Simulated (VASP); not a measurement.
# CdTe (F-43m) in VASP: vibrations by perturbation theory with LDA

Aim: the vibrations by perturbation theory of CdTe with LDA.

Program: VASP 6.6.1. These are calculated values, not measurements. Logs are shortened: lines on timing, memory, paths and dates and some standing lists are left out, and cuts for length are marked.

## (1) The cell of the first run

It takes space group F-43m (No. 216, cubic). The conventional cell has a = 6.514 Å, b = 6.514 Å, c = 6.514 Å, α = 90.00°, β = 90.00°, γ = 90.00°. Cd (site symmetry -43m) has 4 Te at 2.82 Å within 3.7 Å. Te (site symmetry -43m) has 4 Cd at 2.82 Å within 3.7 Å.

## (2) Vibrations by perturbation theory, LDA (phonons at volume x 1.015)

INCAR reads:

```
SYSTEM = CdTe
PREC = Accurate ; ENCUT = 520
EDIFF = 1E-8 ; ISMEAR = 0
SIGMA = 0.01 ; LREAL = .False.
LASPH = .True. ; NELM = 80
ALGO = Normal ; ISIF = 2
LWAVE = .False. ; LCHARG = .False.
GGA = CA ; NBANDS = 16
IBRION = 8 ; NSW = 1
```

KPOINTS reads:

```
regular mesh
0
Gamma
  12 12 12
  0 0 0
```

POSCAR reads:

```
CdTe
1.0
    0.0000000000      3.2571246435      3.2571246435
    3.2571246435      0.0000000000      3.2571246435
    3.2571246435      3.2571246435      0.0000000000
Cd Te
1 1
Direct
    0.0000000000      0.0000000000      0.0000000000
    0.7500000000      0.7500000000      0.7500000000
```

Potentials or basis: VASP PAW LDA potentials, release 64 (Cd, Te).

Started as:

```
> cat potpaw_LDA.64/Cd/POTCAR potpaw_LDA.64/Te/POTCAR > POTCAR
> mpirun -np 1 vasp_std > vasp.out
```

OUTCAR:

```text
SYSTEM = CdTe
   PREC = Accurate
   ENCUT = 520
   EDIFF = 1E-8
   ISMEAR = 0
   LREAL = .False.
   LASPH = .True.
   NELM = 80
   ISIF = 2
   GGA = CA
   IBRION = 8
   NSW = 1

 ion  position               nearest neighbor table
   1  0.000  0.000  0.000-   2 2.82   2 2.82   2 2.82   2 2.82
   2  0.750  0.750  0.750-   1 2.82   1 2.82   1 2.82   1 2.82

  LATTYP: Found a face centered cubic cell.
 ALAT       =     6.5142492870

  Lattice vectors:

 A1 = (   0.0000000000,   3.2571246435,   3.2571246435)
 A2 = (   3.2571246435,   0.0000000000,   3.2571246435)
 A3 = (   3.2571246435,   3.2571246435,   0.0000000000)

Analysis of symmetry for initial positions (statically):
=====================================================================
 Subroutine PRICEL returns:
 Original cell was already a primitive cell.

 Routine SETGRP: Setting up the symmetry group for a
 face centered cubic supercell.

 Subroutine GETGRP returns: Found 24 space group operations
 (whereof 24 operations were pure point group operations)
 out of a pool of 48 trial point group operations.

The static configuration has the point symmetry T_d .

Analysis of symmetry for dynamics (positions and initial velocities):
=====================================================================
 Subroutine PRICEL returns:
 Original cell was already a primitive cell.

 Routine SETGRP: Setting up the symmetry group for a
 face centered cubic supercell.

 Subroutine GETGRP returns: Found 24 space group operations
 (whereof 24 operations were pure point group operations)
 out of a pool of 48 trial point group operations.

The dynamic configuration has the point symmetry T_d .

 Subroutine INISYM returns: Found 24 space group operations
 (whereof 24 operations are pure point group operations),
 and found     1 'primitive' translations

----------------------------------------------------------------------------------------

                                     Primitive cell

  volume of cell :      69.1088

  direct lattice vectors                    reciprocal lattice vectors
     0.000000000  3.257124644  3.257124644    -0.153509630  0.153509630  0.153509630
     3.257124644  0.000000000  3.257124644     0.153509630 -0.153509630  0.153509630
     3.257124644  3.257124644  0.000000000     0.153509630  0.153509630 -0.153509630

  length of vectors
     4.606269845  4.606269845  4.606269845     0.265886479  0.265886479  0.265886479

  position of ions in fractional coordinates (direct lattice)
     0.000000000  0.000000000  0.000000000
     0.750000000  0.750000000  0.750000000

  ion indices of the primitive-cell ions
   primitive index   ion index
                 1           1
                 2           2

----------------------------------------------------------------------------------------

 KPOINTS: regular mesh

Automatic generation of k-mesh.
 Grid dimensions read from file:
 generate k-points for:   12   12   12

 Generating k-lattice:

  Cartesian coordinates                     Fractional coordinates (reciprocal lattice)
    -0.012792469  0.012792469  0.012792469     0.083333333  0.000000000  0.000000000
     0.012792469 -0.012792469  0.012792469     0.000000000  0.083333333  0.000000000
     0.012792469  0.012792469 -0.012792469     0.000000000  0.000000000  0.083333333

  Length of vectors
     0.022157207  0.022157207  0.022157207

[... 76 lines left out ...]
  Thomas-Fermi vector in A             =   2.180291
   LORBIT       =      0    0 simple, 1 ext, 2 COOP (PROOUT), +10 PAW based schemes
   GGA     = CA    functional components
   LHFCALC =     F    Hartree Fock is set to
   AEXX    =    0.0000 exact exchange contribution
   IVDW    =     0    specifies the selected vdW correction
   LEPSILON=     F    determine dielectric tensor
   LRPA    =     F    only Hartree local field effects (RPA)
 non-spin polarized calculation
 Gauss-broadening in eV      SIGMA  =   0.01
  energy-cutoff  :      520.00
  volume of cell :       69.11
 maximum number of plane-waves:      1880
 NGX is ok and might be reduce to    36
   NGX = 17   NGY = 17   NGZ = 17

--------------------------------------- Ionic step        1  -------------------------------------------

 number of electron      18.0000000 magnetization

 Free energy of the ion-electron system (eV)
  ---------------------------------------------------
  ext. energy  EPLUGINS =         0.00000000
  ---------------------------------------------------
  free energy    TOTEN  =        -6.03545703 eV

  energy without entropy =       -6.03545703  energy(sigma->0) =       -6.03545703

 E-fermi :   2.0558     XC(G=0):  -8.8820

 val. band max:        2.0130651977   @ k =   0.0000   0.0000   0.0000
 cond. band min:       2.5194072001   @ k =   0.0000   0.0000   0.0000
 fundamental gap:      0.5063420025
 Fermi energy:         2.0558259277

 k-point     1 :       0.0000    0.0000    0.0000
  band No.  band energies     occupation
      1      -9.1411      2.00000
      2      -6.2223      2.00000
      3      -6.2223      2.00000
      4      -6.2223      2.00000
      5      -5.9693      2.00000
      6      -5.9693      2.00000
[... 433 lines left out ...]
      3      -6.1391      2.00000
      4      -5.9756      2.00000
      5      -5.9648      2.00000
      6      -5.5886      2.00000
[... 8 lines left out ...]
     15      11.3079      0.00000
     16      11.6841      0.00000

 [... further k-points ...]

------------------------ aborting loop because EDIFF is reached ----------------------------------------

  FORCE on cell =-STRESS in cart. coord.  units (eV):
  Direction    XX          YY          ZZ          XY          YZ          ZX
  --------------------------------------------------------------------------------------
  -------------------------------------------------------------------------------------
  Total       -0.7731948     -0.7731948     -0.7731948      0.0000000      0.0000000      0.0000000
  in kB      -17.9252976    -17.9252976    -17.9252976      0.0000000      0.0000000      0.0000000
  external PRESSURE =     -17.9252976 kB  Pullay stress =       0.0000000 kB

 VOLUME and BASIS-vectors are now :
 -----------------------------------------------------------------------------
  energy-cutoff  :      520.00
  volume of cell :       69.11
      direct lattice vectors                 reciprocal lattice vectors
     0.000000000  3.257124644  3.257124644    -0.153509630  0.153509630  0.153509630
     3.257124644  0.000000000  3.257124644     0.153509630 -0.153509630  0.153509630
     3.257124644  3.257124644  0.000000000     0.153509630  0.153509630 -0.153509630

 POSITION                                       TOTAL-FORCE (eV/Angst)
 -----------------------------------------------------------------------------------
      0.00000      0.00000      0.00000        -0.000000     -0.000000     -0.000000
      4.88569      4.88569      4.88569         0.000000      0.000000      0.000000
 -----------------------------------------------------------------------------------
    total drift:                               -0.000000     -0.000000     -0.000000

  FREE ENERGIE OF THE ION-ELECTRON SYSTEM (eV)
  ---------------------------------------------------
  free  energy   TOTEN  =        -6.0354570314 eV

  energy  without entropy=       -6.0354570314  energy(sigma->0) =       -6.03545703

[... ionic steps 2 to 3 ...]

--------------------------------------- Ionic step        4  -------------------------------------------

------------------------ aborting loop because EDIFF is reached ----------------------------------------

[... ionic steps 5 to 6 ...]

--------------------------------------- Ionic step        7  -------------------------------------------

 Free energy of the ion-electron system (eV)
  ---------------------------------------------------
  ---------------------------------------------------
  free energy    TOTEN  =        -0.04980182 eV

  energy without entropy =       -0.04980182

------------------------ aborting loop because EDIFF is reached ----------------------------------------

 INTERNAL STRAIN TENSOR  FOR ION    2  DIRECTION 1   (eV/Angst):
 -----------------------------------------------------------------------------
    -0.00349  0.00000  0.00000
     0.00000  0.00338  4.67740
     0.00000  4.67740  0.00338

 INTERNAL STRAIN TENSOR FOR ION    2 for displacements in x,y,z  (eV/Angst):
          X           Y           Z          XY          YZ          ZX
  --------------------------------------------------------------------------------
  x     0.00000     0.00000     0.00000     0.00000     4.67740     0.00000
  y     0.00000     0.00000     0.00000     0.00000     0.00000     4.67740
  z     0.00000     0.00000     0.00000     4.67740     0.00000     0.00000

 SECOND DERIVATIVES (NOT SYMMETRIZED)
 ------------------------------------
               1X          1Y          1Z          2X          2Y          2Z
  1X    -4.153137    0.000000    0.000000    4.153137    0.000000    0.000000
  1Y     0.000000   -4.153137    0.000000    0.000000    4.153137    0.000000
  1Z     0.000000    0.000000   -4.153137    0.000000    0.000000    4.153137
  2X     4.154605    0.000000    0.000000   -4.154605    0.000000    0.000000
  2Y     0.000000    4.154605    0.000000    0.000000   -4.154605    0.000000
  2Z     0.000000    0.000000    4.154605    0.000000    0.000000   -4.154605

 Eigenvectors and eigenvalues of the dynamical matrix
 ----------------------------------------------------

   1 f  =    4.121551 THz    25.896466 2PiTHz  137.480129 cm-1    17.045356 meV
             X         Y         Z           dx          dy          dz
      0.000000  0.000000  0.000000     0.000000    0.729078    0.000000
      4.885687  4.885687  4.885687     0.000000   -0.684431    0.000000
[... 21 lines left out ...]
   6 f/i=    0.000363 THz     0.002283 2PiTHz    0.012120 cm-1     0.001503 meV
             X         Y         Z           dx          dy          dz
      0.000000  0.000000  0.000000     0.000000    0.000000   -0.684431
      4.885687  4.885687  4.885687     0.000000    0.000000   -0.729078

--------------------------------------------------------------------------------------------------------

 ELASTIC MODULI CONTR FROM IONIC RELAXATION (kBar)
 Direction    XX          YY          ZZ          XY          YZ          ZX
 --------------------------------------------------------------------------------
 XX          -0.0000      0.0000      0.0000     -0.0000      0.0000      0.0000
 YY           0.0000     -0.0000      0.0000     -0.0000     -0.0000     -0.0000
 ZZ           0.0000      0.0000     -0.0000      0.0000     -0.0000      0.0000
 XY          -0.0000     -0.0000      0.0000   -128.0899      0.0000      0.0000
 YZ           0.0000     -0.0000     -0.0000      0.0000   -128.0899      0.0000
 ZX           0.0000     -0.0000      0.0000      0.0000      0.0000   -128.0899
 --------------------------------------------------------------------------------
```

Wall time 5 min (1 thread of Intel Xeon 6975P-C (Granite Rapids), shared host); peak memory 0.73 GiB.

What came out:

```
Highest phonon frequency at Γ, LO-TO splitting left out : 137 cm⁻¹
```

Phonon frequencies in cm⁻¹ (negative: imaginary):
| q point | frequencies |
| --- | --- |
| (0.000, 0.000, 0.000) | 0 0 0 137 137 137 |

Caveat: the cell differs from its parent crystal (phonons at volume x 1.015); the cell wasn't relaxed at this level first, which shifts response properties; spin-orbit coupling is left out, which moves the levels of the heavy elements.
